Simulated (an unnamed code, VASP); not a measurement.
# Cross-check of Si54N71Cl (Cl_N) between VASP and the unnamed code

Wanted: the spread between two codes on one cell, functional and k mesh. The cell is taken from a series of runs on this material, whose earlier steps may have relaxed, scaled, displaced or heated it; both programs get it as it stands.

Calculated with the unnamed code; plane waves, with VASP 6.6.1 beside it; PBEsol.

### Step 1. Starting point

The cell holds 126 atoms: 54 Si, 71 N and 1 Cl. Cell: a = 13.206 Å, b = 13.206 Å, c = 8.731 Å, α = 90.0°, β = 90.0°, γ = 120.0°. It derives from Si3N4 (Si3N4 (P6_3/m)). Nearest the centre at fractional (0.576, 0.453, 0.583): Si53 at 1.58 Å, Si35 at 1.66 Å, Cl126 at 2.06 Å, Si32 at 2.64 Å, N107 at 2.83 Å, N124 at 2.84 Å, N99 at 2.84 Å, N77 at 2.86 Å.

### Step 2. The unnamed code: single point, PBEsol, pair 1

The unnamed code runs on its PAW soft_1 files.

A single point takes one fixed geometry, so differences don't come from the geometry; what else differs is listed under the comparison.

File input.yaml:

```yaml
crystal:
  checkpoint: "../q0.relax.run"
  host: checkpoint
basis:
  ecutwfc: 420
  xc_grid: 2
hamiltonian:
  xc: pbesol
  pseudopotentials: { kind: paw, paw: { folder: soft_1 }, xc_functional: pbe }
kpoints:
  mp_grid: { grid: [2, 2, 2], shift: [0.5, 0.5, 0.5] }
scf:
  occupations: { method: fermi_dirac, width: 0.01 }
  max_iter: 60
output:
  forces: true
  eigenvalues: true
  charged_corrections:
    epsilon: [4.29, 4.29, 4.37]
    static_epsilon: [8.29, 8.29, 8.25]
    defect_position: [0.576408, 0.453208, 0.583333]
  eigenstates: { localisation: true }
  populations: true
  band_densities: [{ bands: [v1, v1] }, { bands: [c1, c1] }]
  write_density: true
  write_potential: true
  volumetric_format: npy
  elf: true
checkpoint:
  read: "../q0.relax.run"
  write: "../q0.point.run"
  compress: false
  write_wavefunctions: false
  write_every: 100000
```

Command:

```sh
$ dft run input.yaml --threads 4 --pin off --max-ram 15073MiB --backend cpu --events-out ev --progress --plain --runs-dir out
```

Numbers of over 12 decimals in the logs are rounded to 6 here.

Output:

```text
crystal.checkpoint: the structure is that of <dir>, a `relax` run, at its step 28: its result, under pbesol at a charge of 0 e; 126 atoms read, 0 with a starting moment; crystal.structure_sha256 for this input is
Engine: dft, x86_64-unknown-linux-gnu
Pseudopotentials: kind: paw
Pseudopotential: Si, paw, valence charge 4, recommended cutoff 420 eV (normal), soft_1/Si.paw
Pseudopotential: N, paw, valence charge 5, recommended cutoff 420 eV (normal), soft_1/N.paw
Pseudopotential: Cl, paw, valence charge 7, recommended cutoff 420 eV (normal), soft_1/Cl.paw
Functional definition: PBEsol
  exchange = pbesol_x
  correlation = pbesol_c
Crystal: 126 atoms, lattice volume = 1318.628 Å³
Basis set: ecut = 420 eV, 25805 PW (Γ), exchange–correlation on 180×180×120 points (8 copies of the dense FFT grid, shifted against one another)
Bands: 415, of which v1, the nominal top of the filled ones, is band 289 counted from 1 (288 counted from 0)
Symmetry: 1 space group operations
Space group: P1 (ITA 1), of the structure as read, at distance tolerance 1.1e-4 Å
k-points: 4 of 8 (time reversal used)
Non-local potential: Si, projectors of the file, l = 0: 2, l = 1: 2, l = 2: 1
Non-local potential: N, projectors of the file, l = 0: 2, l = 1: 2, l = 2: 1
Non-local potential: Cl, projectors of the file, l = 0: 2, l = 1: 2, l = 2: 1
PAW form: soft (Blöchl's): semilocal exchange-correlation on the pseudo side does not see the compensation charge
PAW frozen core: Si, regenerated for the run's functional, and the local potential with it (the file was generated under x = pbe(κ = 0.804, μ = 0.219515), c = pbe(β = 0.066725))
PAW frozen core: N, regenerated for the run's functional, and the local potential with it (the file was generated under x = pbe(κ = 0.804, μ = 0.219515), c = pbe(β = 0.066725))
PAW frozen core: Cl, regenerated for the run's functional, and the local potential with it (the file was generated under x = pbe(κ = 0.804, μ = 0.219515), c = pbe(β = 0.066725))
PAW one-centre angular grid: Si, 110 points (default); XC on 64 Gauss nodes
PAW one-centre angular grid: N, 110 points (default); XC on 64 Gauss nodes
PAW one-centre angular grid: Cl, 110 points (default); XC on 64 Gauss nodes
Initial density: read from a saved state, or passed on in memory by an earlier SCF of this step, an earlier step, the calling program or the single point that the run made first
Initial wavefunctions: pseudopotential atomic-orbital guess — the wavefunctions supplied were not used: k-point sampling differs
Functional: x = pbesol(κ = 0.804, μ = 0.123457), c = pbesol(β = 0.046)
iter 1 solved again at ethr=1.20e-7 eV; its pass at ethr=3.10e-3 eV (dr2=6.94e-4 eV) is discarded
SCF iter   1: F=—  HF=-61641.153167 eV  |F-HF|=—  |Δ(HF+E_count)|=         —  Δρ=3.66e-5  dr2=1.19e-5  ethr=1.20e-7  ⟨swp⟩=8.2  Hψ=14545  notcnv=0
preconditioner: auto → Resta (q_TF=auto, 2.378 Å⁻¹)  ε∞=4.1  [insulator: Δε(μ)=2.969 eV  Ē_g=14.073 eV  σ=0.010 eV  W_gap=1.00  n_scr=282 (ndim 8)  ℏωp=24.6 eV  f_vac=0.030  D(μ)=0.00/eV (n_scr^D=0)  ε∞_Penn≈4.1]
SCF iter   2: F=—  HF=-61641.152395 eV  |F-HF|=—  |Δ(HF+E_count)|=   7.72e-4  Δρ=1.73e-5  dr2=2.32e-6  ethr=2.05e-9  ⟨swp⟩=2.0  Hψ=2665  notcnv=0
SCF iter   3: F=—  HF=-61641.152395 eV  |F-HF|=—  |Δ(HF+E_count)|=   1.32e-8  Δρ=4.99e-6  dr2=3.61e-7  ethr=4.02e-10  ⟨swp⟩=3.0  Hψ=2816  notcnv=0
SCF iter   4: F=-61641.152395 eV  HF=-61641.152395 eV  |F-HF|=2.24e-8  |Δ(HF+E_count)|=   1.54e-8  Δρ=1.39e-6  dr2=3.65e-8  ethr=1.73e-11  ⟨swp⟩=14.0  Hψ=11781  notcnv=0
SCF 1 converged in 4 iterations: F = -61641.152395 eV  dr2 = 3.65e-8
  greatest PAW one-centre occupation: 0.910 electrons in one spin orbital (limit 2), on the Cl atom at site 82 (counted from 0), in its partial waves of l = 0
SCF converged after 4 iterations
Free energy (F): -61641.152395 eV
Harris-Foulkes:  -61641.152395 eV  (|F-HF|=2.24e-8)
Internal energy: -61641.152395 eV  (E = F + TS)
E sigma→0 (E₀):  -61641.152395 eV
Fermi energy:    10.165703 eV
--- Per-component energies (eV) ---
  E_band       = 551.780936
  E_kinetic    = 11972.161900
  E_local      = -18010.788106  (includes V_loc(G=0)·N_el)
  E_nonlocal   = 3668.137168
  E_hartree    = 6337.570913
  E_xc         = -7421.904244
  E_vxc        = -8173.584192  (∫ρ·V_xc dr)
  E_paw        = -36311.851328  (= ΣΔE_a)
  E_vpaw       = -1579.344200  (= ΣTr[D̂ρ^β])
  E_aug_tail   = 0.063784  (compensation charges beyond the density's cutoff)
  E_ewald      = -21878.320207
  E_core_change = 3.777726  (= ΣΔE_core)
  E_smearing   = -0.000000  (= −TS)
  E_closure    = -0.000000  (closes the sum)
  Σ components = -61641.152395   (vs F -61641.152395, Δ=0.00e0)
--- Forces (eV/Å), atoms counted from 1 ---
  atom   1  Si    -0.00158527     0.00003871    -0.00025838
  atom   2  Si     0.00070889     0.00023022    -0.00132908
[...]
k-point 3: bands = [... 285 lower, 8.0151, 8.0919, 8.3945, 8.6802, 11.6511, 12.1083, 12.3736, 12.6603, ... 122 higher]
--- Löwdin populations: 126 sites ---
  site symbol       q [e]
     0     Si      2.6424
     1     Si      2.6456
     2     Si      2.6449
     3     Si      2.6445
     4     Si      2.6445
     5     Si      2.6472
     6     Si      2.6459
     7     Si      2.6438
     8     Si      2.6442
     9     Si      2.6441
    10     Si      2.6442
    11     Si      2.6499
    12     Si      2.6445
    13     Si      2.6481
    14     Si      2.6425
    15     Si      2.6433
    16     Si      2.6622
    17     Si      2.6432
    18      N      5.9061
    19      N      5.9104
    20      N      5.9102
    21      N      5.9077
    22      N      5.9093
    23      N      5.9021
[...]
118      N      5.9011
   119      N      5.8948
   120      N      5.8966
   121      N      5.9038
   122      N      5.8806
   123      N      5.9049
   124      N      5.8643
   125      N      5.9022
  spilling = 0.014080 (of n_electrons = 578.000000)
--- Band densities, each state counted as filled ---
  window                                       electrons  max residual (eV)  cut levels
  bands: [v1, v1]                               2.000000             1.8e-9           0
  bands: [c1, c1]                               2.000000             1.1e-4           0
```

Elapsed: 2 min, on 4 threads of Intel Xeon Platinum 8124M at 3.00GHz (Skylake/Cascade Lake), shared host; peak memory 8.9 GiB.

### Step 3. VASP: single point, PBEsol, pair 1

The same cell, functional, mesh and smearing now go to VASP, with its own data sets.

Lines of VASP's logs that name or quote its potential files are left out.

File INCAR:

```
SYSTEM = Si54N71Cl
PREC = Accurate
ENCUT = 520
EDIFF = 1E-06
NELM = 120
ISMEAR = -1
SIGMA = 0.01
LREAL = Auto
ALGO = Normal
GGA = PS
NBANDS = 384
LORBIT = 11
LWAVE = .FALSE.
LCHARG = .FALSE.
ISIF = 2
ISYM = 0
LASPH = .TRUE.
GGA_COMPAT = .FALSE.
EFERMI = MIDGAP
KPAR = 4
```

File POSCAR:

```
Si54N71Cl
1.0
   11.4366858822      6.6029736727      0.0000000000
  -11.4366858822      6.6029736727      0.0000000000
    0.0000000000      0.0000000000      8.7307673276
Si N Cl
54 71 1
Direct
    0.0199023908      0.8091097556      0.2496169931
    0.3532414282      0.4737892257      0.2499034198
[... 9 atom lines left out ...]
    0.8598866712      0.5496355115      0.2506030841
[... 1 atom line left out ...]
    0.4551406819      0.3164596068      0.2544435693
[... 2 atom lines left out ...]
    0.6460348953      0.5254788539      0.0811870999
[... 2 atom lines left out ...]
    0.3531760584      0.4747761586      0.5829039817
[... 2 atom lines left out ...]
    0.5469383434      0.6884193817      0.4156583770
    0.8805963824      0.3566133584      0.4168446552
[... 1 atom line left out ...]
    0.4735747899      0.1164829012      0.4159176382
    0.8076211270      0.7901094804      0.4153185056
    0.1824400024      0.2166648145      0.5832250629
[... 1 atom line left out ...]
    0.8629778160      0.5507695269      0.5840311298
[... 1 atom line left out ...]
    0.3857687649      0.2445516597      0.5849822543
[... 2 atom lines left out ...]
    0.6484366624      0.5317745438      0.4319645735
[... 2 atom lines left out ...]
    0.3527461930      0.4737123814      0.9162235300
[... 2 atom lines left out ...]
    0.5476188486      0.6862372265      0.7489521003
    0.8797514256      0.3561330690      0.7489970063
[... 1 atom line left out ...]
    0.4724622940      0.1156748587      0.7521717548
    0.8051432627      0.7845849219      0.7492744718
[... 2 atom lines left out ...]
    0.8625210212      0.5529009273      0.9159566133
[... 1 atom line left out ...]
    0.4527601815      0.3146956031      0.9155916784
[... 2 atom lines left out ...]
    0.6503908211      0.5219825867      0.7290014382
[... 2 atom lines left out ...]
    0.3324468643      0.3334162687      0.2531651850
[... 3 atom lines left out ...]
    0.6660712641      0.6661527008      0.0816570940
[... 7 atom lines left out ...]
    0.4570567634      0.2463643615      0.0853315217
[... 6 atom lines left out ...]
    0.7874471120      0.5466877085      0.0829161282
[... 1 atom line left out ...]
    0.5784451344      0.4543268891      0.2562300045
[... 1 atom line left out ...]
    0.0036971295      0.6713270775      0.5812859506
    0.3255818396      0.3313812440      0.5833824768
[... 3 atom lines left out ...]
    0.6679890518      0.6722100508      0.4112171730
    0.2124592487      0.4554580445      0.5826438796
    0.5418981803      0.1122048817      0.5837003810
    0.8815321962      0.7940759831      0.5817508455
[... 1 atom line left out ...]
    0.4250324146      0.5467708345      0.4170028346
[... 2 atom lines left out ...]
    0.4467972499      0.2342797112      0.4169967248
[... 1 atom line left out ...]
    0.2304865462      0.1071783345      0.5820369421
    0.5419358174      0.7570276089      0.5829734845
    0.8892266412      0.4327645842      0.5827051121
[... 2 atom lines left out ...]
    0.7903072148      0.5509264903      0.4177656949
[... 3 atom lines left out ...]
    0.3312404494      0.3332231237      0.9160840044
[... 3 atom lines left out ...]
    0.6656586387      0.6650660863      0.7490579317
[... 4 atom lines left out ...]
    0.4239402494      0.5459420165      0.7488526410
[... 2 atom lines left out ...]
    0.4312559874      0.2235910685      0.7589084024
[... 6 atom lines left out ...]
    0.8007860607      0.5681894280      0.7505861398
[... 1 atom line left out ...]
    0.5774488491      0.4520311319      0.9081640570
[... 1 atom line left out ...]
    0.6487177831      0.3518553100      0.6436257127
```

File KPOINTS:

```
Points of the shifted mesh
8
Reciprocal
 0.2500000000  0.2500000000  0.2500000000 1
 0.2500000000  0.2500000000  0.7500000000 1
 0.2500000000  0.7500000000  0.2500000000 1
 0.2500000000  0.7500000000  0.7500000000 1
 0.7500000000  0.2500000000  0.2500000000 1
 0.7500000000  0.2500000000  0.7500000000 1
 0.7500000000  0.7500000000  0.2500000000 1
 0.7500000000  0.7500000000  0.7500000000 1
```

Potentials, in the order of the species: Si, N and Cl (PBE family, release 64).

Command:

```sh
$ mpirun -np 16 vasp_std
```

Output:

```text
[banner, memory and clock lines left out]
running   16 mpi-ranks, on    1 nodes
[...]
|                                                                             |
|           W    W    AA    RRRRR   N    N  II  N    N   GGGG   !!!           |
|           W    W   A  A   R    R  NN   N  II  NN   N  G    G  !!!           |
|           W    W  A    A  R    R  N N  N  II  N N  N  G       !!!           |
|           W WW W  AAAAAA  RRRRR   N  N N  II  N  N N  G  GGG   !            |
|           WW  WW  A    A  R   R   N   NN  II  N   NN  G    G                |
|           W    W  A    A  R    R  N    N  II  N    N   GGGG   !!!           |
|                                                                             |
|     For optimal performance we recommend to set                             |
|       NCORE = 2 up to number-of-cores-per-socket                            |
|     NCORE specifies how many cores store one orbital (NPAR=cpu/NCORE).      |
|     This setting can greatly improve the performance of VASP for DFT.       |
[...]
|                                                                             |
|     You enforced a specific xc type in the INCAR file but a different       |
|     [... a line on the potential file left out ...]
|     I HOPE YOU KNOW WHAT YOU ARE DOING!                                     |
|                                                                             |

 LDA part: xc-table for (Slater+PW92), standard interpolation
 POSCAR, INCAR and KPOINTS ok, starting setup
[...]
entering main loop
       N       E                     dE             d eps       ncg     rms          rms(c)
DAV:   1     0.271446640862E+04    0.27145E+04   -0.28551E+05  6176   0.140E+03
DAV:   2    -0.940131033632E+03   -0.36546E+04   -0.35050E+04  7504   0.299E+02
DAV:   3    -0.120587015104E+04   -0.26574E+03   -0.26353E+03  7488   0.826E+01
DAV:   4    -0.121185743119E+04   -0.59873E+01   -0.59626E+01  7744   0.127E+01
[...]
DAV:  15    -0.107133502014E+04   -0.22273E-04   -0.19140E-05  7288   0.750E-03    0.138E-02
DAV:  16    -0.107133505252E+04   -0.32379E-04   -0.47543E-05  6768   0.913E-03    0.744E-03
DAV:  17    -0.107133505287E+04   -0.35432E-06   -0.15385E-06  5448   0.230E-03
   1 F= -.10713351E+04 E0= -.10713351E+04  d E =0.000000E+00
```

Parts of OUTCAR (step 3):

```text
  FREE ENERGIE OF THE ION-ELECTRON SYSTEM (eV)
  ---------------------------------------------------
  free  energy   TOTEN  =     -1071.3350528701 eV

  energy  without entropy=    -1071.3350528701  energy(sigma->0) =    -1071.33505287
```

The run ends at a pressure of 0.70 GPa, with forces up to 0.028 eV/Å.

### Step 4. Side by side

Known differences besides the potentials themselves: the cutoff is 420 eV in the unnamed code and 520 eV in VASP (PREC = Accurate, projectors in real space); the unnamed code makes its cores anew for this functional, VASP keeps those of its PBE data sets. Total energies have different zeros and are not compared.

The two programs side by side:

| quantity | unnamed code | VASP | difference |
| --- | --- | --- | --- |
| gap on the k mesh (eV) | 2.969 | 2.966 | +0.003 |

The largest component of a force difference here is 30 meV/Å. A gap on the mesh is an upper bound, since the band edges may lie between its points.

### Step 5. The unnamed code: single point, PBEsol, pair 2

A single point takes one fixed geometry, so differences don't come from the geometry; what else differs is listed under the comparison.

The cell is taken from a series of runs on this material, whose earlier steps may have relaxed, scaled, displaced or heated it; both programs get it as it stands.

input.yaml, the sections that differ from step 2:

```yaml
crystal:
  checkpoint: "../qp1_M1.relax.run"
  host: checkpoint
output:
  forces: true
  eigenvalues: true
  charged_corrections: { defect_position: [0.576408, 0.453208, 0.583333] }
checkpoint:
  read: "../qp1_M1.relax.run"
  write: "../qp1_M1.point_neutral.run"
  compress: false
  write_wavefunctions: false
  write_every: 100000
# basis, hamiltonian, kpoints, scf: as in step 2
```

Command:

```sh
$ dft run input.yaml --threads 4 --pin off --max-ram 15073MiB --backend cpu --events-out ev --progress --plain --runs-dir out
```

Output:

```text
Warning: checkpoint.read: spin treatment differs: saved collinear, current unpolarized; the saved charge density seeds this run and the saved magnetisation is not carried: this deck is unpolarised; the saved density holds an absolute magnetisation of 1.0e0 μB; saved orbitals and DFT+U occupations are not carried; the saved PAW projector densities are carried summed over spin
checkpoint.read: the saved state was converged at a total charge of 1 e, and this run's is 0 e: a saved density that it takes is scaled to its electron count
[...]
SCF iter   5: F=—  HF=-61639.633940 eV  |F-HF|=—  |Δ(HF+E_count)|=   5.04e-4  Δρ=1.54e-4  dr2=4.10e-4  ethr=6.66e-7  ⟨swp⟩=3.0  Hψ=2248  notcnv=0  defer=160
[...]
SCF iter   7: F=—  HF=-61639.633188 eV  |F-HF|=—  |Δ(HF+E_count)|=   7.61e-4  Δρ=1.69e-5  dr2=7.47e-6  ethr=1.19e-8  ⟨swp⟩=2.0  Hψ=2224  notcnv=0  defer=160
[...]
k-point 2: bands = [... 285 lower, 8.0021, 8.0511, 8.2018, 11.2024, 12.3758, 12.4215, 12.6506, 12.7351, ... 42 higher]
  k-point 3: bands = [... 285 lower, 8.0021, 8.0510, 8.2017, 11.2023, 12.3758, 12.4215, 12.6509, 12.7350, ... 42 higher]
```

Run time: 1.8 min. Hardware: 4 threads of Intel Xeon Platinum 8124M at 3.00GHz (Skylake/Cascade Lake), shared host; peak memory 8.5 GiB.

[end of part 1 of 2]

[Lines on the potential files, build, host, timing and source positions are cut from VASP's logs without a mark.]

[Logs are printed without paths, hosts, clocks, repeated set-up lines and the standing remarks that a program may print on its own settings, such as how far it seeks lower states.]

[Hosts, paths, dates, database ids (printed as entryN), source tags and the programs' standing remarks are cut or masked in the printed files.]

[VASP runs that did not converge can be left out without a line of their own.]
